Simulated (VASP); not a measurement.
# K3Ag12Se8 (a cell with a defect) in VASP: further runs

The runs below take K3Ag12Se8 (a cell with a defect) through single point, with PBE.

All numbers are computed with VASP 6.6.1; they aren't measurements. Logs are shortened: lines on timing, memory, paths and dates and some standing lists are left out, and cuts for length are marked.

### Step 1. Starting point

The cell holds a defect, 23 atoms: a = 8.823 Å, b = 8.644 Å, c = 8.814 Å, α = 65.35°, β = 90.00°, γ = 104.79°.

### Step 2. Single point, PBE

INCAR

```
SYSTEM = K3Ag12Se8
PREC = Accurate
ENCUT = 520
EDIFF = 1E-6
ISMEAR = -1
SIGMA = 0.1
LREAL = Auto
LASPH = .TRUE.
NELM = 60
ALGO = Fast
ISIF = 2
LWAVE = .FALSE.
LCHARG = .FALSE.
GGA = PE
NBANDS = 120
```

KPOINTS

```
Automatic mesh
0
G
  2 2 2
  0 0 0
```

POSCAR

```
K3Ag12Se8
1.0
   -0.0000002600      8.8232620000     -0.0000001300
    8.3573440700     -2.2058152500      0.0000000300
    3.8015500000      0.0000000000     -7.9522570000
Ag K Se
12 3 8
Direct
    0.3529436294      0.3710696595      0.5778472659
    0.1553177535      0.6193352923      0.4327055826
    0.2994152765      0.1928921432      0.3479862342
    0.2033081539      0.8101091460      0.6428186360
    0.0298070608      0.1209913235      0.5916628449
    0.4747224014      0.8941474700      0.3972248338
    0.8306467370      0.3709715898      0.5781694308
    0.6570064733      0.6335726663      0.4244569729
    0.7969632908      0.1960535539      0.3501619606
    0.7052038130      0.8072013309      0.6461937702
    0.5256122717      0.1062998287      0.6066501541
    0.9719182702      0.8816928529      0.3961870070
    0.0727515038      0.2733223371      0.9489816537
    0.4365785862      0.7399650761      0.0489327703
    0.9257766686      0.7159779588      0.0437703285
    0.2506875086      0.0253677495      0.7886104496
    0.2443212988      0.9706510241      0.2097366820
    0.1028617602      0.4064230946      0.2847865705
    0.4010862797      0.6013102551      0.7033258565
    0.7604139690      0.0250169079      0.7880446899
    0.7456783988      0.9776366722      0.2083321669
    0.5990143632      0.4033015312      0.3003518289
    0.9027270585      0.5973203564      0.7064985325
```

Potentials or basis: VASP PAW PBE potentials, release 64 (Ag, K_sv, Se).

Started as:

```console
cat potpaw_PBE.64/Ag/POTCAR potpaw_PBE.64/K_sv/POTCAR potpaw_PBE.64/Se/POTCAR > POTCAR
mpirun -np 1 vasp_std > vasp.out
```

OUTCAR:

```text
SYSTEM = K3Ag12Se8
   PREC = Accurate
   ENCUT = 520
   EDIFF = 1E-6
   ISMEAR = -1
   LREAL = Auto
   LASPH = .TRUE.
   NELM = 60
   ISIF = 2
   GGA = PE

 ion  position               nearest neighbor table
   1  0.353  0.371  0.578-  19 2.60  16 2.68   8 2.92   2 2.98  11 2.99   3 2.99   5 3.07  22 3.15

   2  0.155  0.619  0.433-  18 2.62  17 2.74   4 2.92   1 2.98   7 3.00  12 3.02   6 3.11  23 3.20

   3  0.299  0.193  0.348-  17 2.62  22 2.72  18 2.74   5 2.96   1 2.99  11 3.01   4 3.13   6 3.22
                            12 3.29
   4  0.203  0.810  0.643-  16 2.62  23 2.72  19 2.72   2 2.92   6 2.96  12 2.97   3 3.13  11 3.22
                             5 3.29
   5  0.030  0.121  0.592-  16 2.67  20 2.67  18 2.73   9 2.95   3 2.96   1 3.07   7 3.08  12 3.15
                            10 3.28   4 3.29
   6  0.475  0.894  0.397-  17 2.66  21 2.67  19 2.75   4 2.96  10 2.99   8 3.02  11 3.06   2 3.11
                             3 3.22   9 3.22
   7  0.831  0.371  0.578-  23 2.59  20 2.68   8 2.92   9 2.95  11 2.99   2 3.00   5 3.08  22 3.16

   8  0.657  0.634  0.424-  22 2.59  21 2.68  10 2.89   1 2.92   7 2.92  12 2.98   6 3.02
   9  0.797  0.196  0.350-  21 2.62  22 2.72  18 2.75   5 2.95   7 2.95  11 3.01  10 3.17   6 3.22
                            12 3.34
  10  0.705  0.807  0.646-  20 2.62  23 2.72  19 2.73   8 2.89  12 2.98   6 2.99   9 3.17  11 3.26
                             5 3.28
  11  0.526  0.106  0.607-  16 2.67  20 2.67  22 2.77   1 2.99   7 2.99   9 3.01   3 3.01   6 3.06
                             4 3.22  10 3.26
  12  0.972  0.882  0.396-  17 2.66  21 2.67  23 2.74   4 2.97  10 2.98   8 2.98   2 3.02   5 3.15
                             3 3.29   9 3.34
  13  0.073  0.273  0.949-
  14  0.437  0.740  0.049-
  15  0.926  0.716  0.044-
  16  0.251  0.025  0.789-   4 2.62   5 2.67  11 2.67   1 2.68
  17  0.244  0.971  0.210-   3 2.62  12 2.66   6 2.66   2 2.74
  18  0.103  0.406  0.285-   2 2.62   5 2.73   3 2.74   9 2.75
  19  0.401  0.601  0.703-   1 2.60   4 2.72  10 2.73   6 2.75
  20  0.760  0.025  0.788-  10 2.62   5 2.67  11 2.67   7 2.68
  21  0.746  0.978  0.208-   9 2.62  12 2.67   6 2.67   8 2.68
  22  0.599  0.403  0.300-   8 2.59   3 2.72   9 2.72  11 2.77   1 3.15   7 3.16
  23  0.903  0.597  0.706-   7 2.59   4 2.72  10 2.72  12 2.74   2 3.20

  LATTYP: Found a triclinic cell.
 ALAT       =     8.8232620000
 B/A-ratio  =     2.8842767567
 C/A-ratio  =     1.2811780405
 COS(alpha) =     0.0050710789
 COS(beta)  =     0.5853987316
 COS(gamma) =     0.7800915760

  Lattice vectors:

 A1 = (   0.0000002600,  -8.8232620000,   0.0000001300)
 A2 = (   0.7542445900, -19.8523392500,  15.9045142900)
 A3 = (  -4.5557938100,  -6.6174467500,  -7.9522569000)

Analysis of symmetry for initial positions (statically):
=====================================================================
 Subroutine PRICEL returns:
 Original cell was already a primitive cell.

 Routine SETGRP: Setting up the symmetry group for a
 triclinic supercell.

 Subroutine GETGRP returns: Found  1 space group operations
 (whereof  1 operations were pure point group operations)
 out of a pool of  2 trial point group operations.

The static configuration has the point symmetry C_1 .

Analysis of symmetry for dynamics (positions and initial velocities):
=====================================================================
 Subroutine PRICEL returns:
 Original cell was already a primitive cell.

 Routine SETGRP: Setting up the symmetry group for a
 triclinic supercell.

 Subroutine GETGRP returns: Found  1 space group operations
 (whereof  1 operations were pure point group operations)
 out of a pool of  2 trial point group operations.

The dynamic configuration has the point symmetry C_1 .

 Subroutine INISYM returns: Found  1 space group operations
 (whereof  1 operations are pure point group operations),
 and found     1 'primitive' translations

----------------------------------------------------------------------------------------

                                     Primitive cell

  volume of cell :     586.3918

  direct lattice vectors                    reciprocal lattice vectors
    -0.000000260  8.823262000 -0.000000130     0.029913807  0.113336769  0.014300196
     8.357344070 -2.205815250  0.000000030     0.119655240  0.000000004  0.057200789
     3.801550000  0.000000000 -7.952257000    -0.000000000 -0.000000002 -0.125750463

  length of vectors
[... 55 lines left out ...]
 KPOINTS: Automatic mesh

Automatic generation of k-mesh.
 Grid dimensions read from file:
 generate k-points for:    2    2    2

 Generating k-lattice:

  Cartesian coordinates                     Fractional coordinates (reciprocal lattice)
     0.014956903  0.056668385  0.007150098     0.500000000 -0.000000000  0.000000000
     0.059827620  0.000000002  0.028600395    -0.000000000  0.500000000  0.000000000
    -0.000000000 -0.000000001 -0.062875232     0.000000000 -0.000000000  0.500000000

  Length of vectors
     0.059043532  0.066312342  0.062875232

  Shift w.r.t. Gamma in fractional coordinates (k-lattice)
     0.000000000  0.000000000  0.000000000

 Subroutine IBZKPT returns following result:
 ===========================================

 Found      8 irreducible k-points:

 Following reciprocal coordinates:
            Coordinates               Weight
  0.000000  0.000000  0.000000      1.000000
  0.500000 -0.000000  0.000000      1.000000
 -0.000000  0.500000  0.000000      1.000000
  0.500000  0.500000  0.000000      1.000000
 -0.000000  0.000000  0.500000      1.000000
  0.500000  0.000000  0.500000      1.000000
 -0.000000  0.500000  0.500000      1.000000
  0.500000  0.500000  0.500000      1.000000
   k-points           NKPTS =      8   k-points in BZ     NKDIM =      8   number of bands    NBANDS=    120
   number of dos      NEDOS =    301   number of ions     NIONS =     23
   total plane-waves  NPLWV = 313600
   dimension x,y,z NGX =    70 NGY =   64 NGZ =   70
   dimension x,y,z NGXF=   140 NGYF=  128 NGZF=  140
   ions per type =              12   3   8
   NGX,Y,Z   is equivalent  to a cutoff of  13.19, 12.31, 13.20 a.u.
   NGXF,Y,Z  is equivalent  to a cutoff of  26.38, 24.62, 26.41 a.u.
 SYSTEM =  K3Ag12Se8
   PREC   = accura    normal or accurate (medium, high low for compatibility)
   ISTART =      0    job   : 0-new  1-cont  2-samecut
   ICHARG =      2    charge: 1-file 2-atom 10-const
   ISPIN  =      1    spin polarized calculation?
   LNONCOLLINEAR =      F non collinear calculations
   LSORBIT =      F    spin-orbit coupling
   LASPH  =      T    aspherical Exc in radial PAW
   ENCUT  =  520.0 eV  38.22 Ry    6.18 a.u.  16.41 16.07 16.39*2*pi/ulx,y,z
   NELM   =     60;   NELMIN=  2; NELMDL= -5     # of ELM steps
   EDIFF  = 0.1E-05   stopping-criterion for ELM
   LREAL  =      T    real-space projection
   EDIFFG = 0.1E-04   stopping-criterion for IOM
   NSW    =      0    number of steps for IOM
   IBRION =     -1    ionic relax: 0-MD 1-quasi-New 2-CG
   NFREE  =      0    steps in history (QN), initial steepest desc. (CG)
   ISIF   =      2    stress and relaxation
   ISYM   =      2    0-nonsym 1-usesym 2-fastsym
   POTIM  = 0.5000    time-step for ionic-motion
   TEBEG  =    0.0;   TEEND  =   0.0 temperature during run
   PSTRESS=    0.0 pullay stress
   NELECT =     207.0000    total number of electrons
   NUPDOWN=      -1.0000    fix difference up-down
   EMIN   =  10.00;   EMAX   =-10.00  energy-range for DOS
   EFERMI =   0.00;   METHOD = LEGACY
   ISMEAR =    -1;   SIGMA  =   0.10  broadening in eV -4-tet -1-fermi 0-gaus
   EFERMI_NEDOS =   21; number of points for ismear=-14 and -15
   IALGO  =     68    algorithm
   IMIX   =      4    mixing-type and parameters
     AMIX     =   0.40;   BMIX     =  1.00
     AMIX_MAG =   1.60;   BMIX_MAG =  1.00
  volume/ion in A,a.u.               =      25.50       172.05
  Fermi-wavevector in a.u.,A,eV,Ry     =   1.157006  2.186425 18.213618  1.338663
  Thomas-Fermi vector in A             =   2.293621
   LORBIT       =      0    0 simple, 1 ext, 2 COOP (PROOUT), +10 PAW based schemes
   GGA     = PE    functional components
   LHFCALC =     F    Hartree Fock is set to
   AEXX    =    0.0000 exact exchange contribution
   IVDW    =     0    specifies the selected vdW correction
   LEPSILON=     F    determine dielectric tensor
   LRPA    =     F    only Hartree local field effects (RPA)
 non-spin polarized calculation
 RMM-DIIS sequential band-by-band and
  energy-cutoff  :      520.00
  volume of cell :      586.39
 maximum number of plane-waves:     15822
 NGX is ok and might be reduce to    70
   NGX = 33   NGY = 33   NGZ = 33

 number of electron     207.0000005 magnetization

 Free energy of the ion-electron system (eV)
  ---------------------------------------------------
  ext. energy  EPLUGINS =         0.00000000
  ---------------------------------------------------
  free energy    TOTEN  =       -71.57851625 eV

  energy without entropy =      -71.39040458  energy(sigma->0) =      -71.48446041

 E-fermi :   3.3360     XC(G=0):  -9.2534

 val. band max:        3.3189057472   @ k =   0.0000   0.0000   0.0000
 cond. band min:       3.3537710057   @ k =   0.0000   0.0000   0.0000
 fundamental gap:      0.0348652585
 Fermi energy:         3.3359553914

 k-point     1 :       0.0000    0.0000    0.0000
  band No.  band energies     occupation
      1     -26.8653      2.00000
      2     -26.8345      2.00000
      3     -26.8066      2.00000
      4     -10.4674      2.00000
      5     -10.4416      2.00000
      6     -10.4096      2.00000
[... 933 lines left out ...]
    114       7.1797      0.00000
    115       7.3420      0.00000
 [bands above 115 left out]

------------------------ aborting loop because EDIFF is reached ----------------------------------------

  FORCE on cell =-STRESS in cart. coord.  units (eV):
  Direction    XX          YY          ZZ          XY          YZ          ZX
  --------------------------------------------------------------------------------------
  -------------------------------------------------------------------------------------
  Total       -0.0255790     -0.2076148      3.0174820      0.0476895      0.0098246     -0.0106198
  in kB       -0.0698887     -0.5672584      8.2445587      0.1303004      0.0268434     -0.0290161
  external PRESSURE =       2.5358039 kB  Pullay stress =       0.0000000 kB

 VOLUME and BASIS-vectors are now :
 -----------------------------------------------------------------------------
  energy-cutoff  :      520.00
  volume of cell :      586.39
      direct lattice vectors                 reciprocal lattice vectors
    -0.000000260  8.823262000 -0.000000130     0.029913807  0.113336769  0.014300196
     8.357344070 -2.205815250  0.000000030     0.119655240  0.000000004  0.057200789
     3.801550000  0.000000000 -7.952257000    -0.000000000 -0.000000002 -0.125750463

 POSITION                                       TOTAL-FORCE (eV/Angst)
 -----------------------------------------------------------------------------------
      5.29787      2.29560     -4.59519        -0.003995      0.001190     -0.005077
      6.82095      0.00427     -3.44099         0.001040      0.001626     -0.002569
      2.93495      2.21634     -2.76728        -0.002187      0.000210      0.004985
      9.21407      0.00689     -5.11186        -0.005200      0.005607      0.004692
      3.26040     -0.00389     -4.70506         0.004981      0.000227      0.015807
      8.98277      2.21628     -3.15883         0.008014      0.001635      0.003218
[... 15 lines left out ...]
      4.51233      4.39565     -2.38847        -0.013749      0.002717     -0.006310
      7.67780      6.64742     -5.61826        -0.002031      0.004771      0.008266
 -----------------------------------------------------------------------------------
    total drift:                               -0.004540      0.014450      0.019925

  FREE ENERGIE OF THE ION-ELECTRON SYSTEM (eV)
  ---------------------------------------------------
  free  energy   TOTEN  =       -71.5785162465 eV

  energy  without entropy=      -71.3904045804  energy(sigma->0) =      -71.48446041
```

Wall time 18 min (1 thread of AMD EPYC 9R45 (Zen 5), shared host); peak memory 0.84 GiB.

Results:

| Item | Value |
| --- | --- |
| Free energy | -71.5785 eV |
| Pressure | 0.3 GPa |
| Largest force | 0.019 eV/Å |
| Band gap on the k mesh | none (metal or under the smearing width) |

Forces in eV/Å, atoms in the order of the input:
```
Ag  -0.004  0.001 -0.005
Ag   0.001  0.002 -0.003
Ag  -0.002  0.000  0.005
Ag  -0.005  0.006  0.005
Ag   0.005  0.000  0.016
Ag   0.008  0.002  0.003
Ag   0.003  0.002 -0.006
Ag   0.000 -0.004  0.001
Ag   0.008 -0.007 -0.001
Ag  -0.005 -0.007 -0.001
Ag  -0.004 -0.006 -0.001
Ag   0.007  0.004 -0.009
K    0.006  0.000 -0.008
K   -0.001 -0.011  0.005
K    0.010 -0.001 -0.012
Se   0.005 -0.008  0.011
Se  -0.010  0.003 -0.016
Se  -0.012  0.005 -0.011
Se   0.005  0.002  0.019
Se   0.006  0.006  0.010
Se  -0.003  0.004 -0.005
Se  -0.014  0.003 -0.006
Se  -0.002  0.005  0.008
```

Stress tensor (GPa, compression positive):
```
-0.01  0.01  0.00
 0.01 -0.06  0.00
 0.00  0.00  0.82
```

Caveat: the k mesh is coarse (spacing up to 0.42 Å⁻¹), so the values aren't converged.

(Part 1 of 2 ends here.)
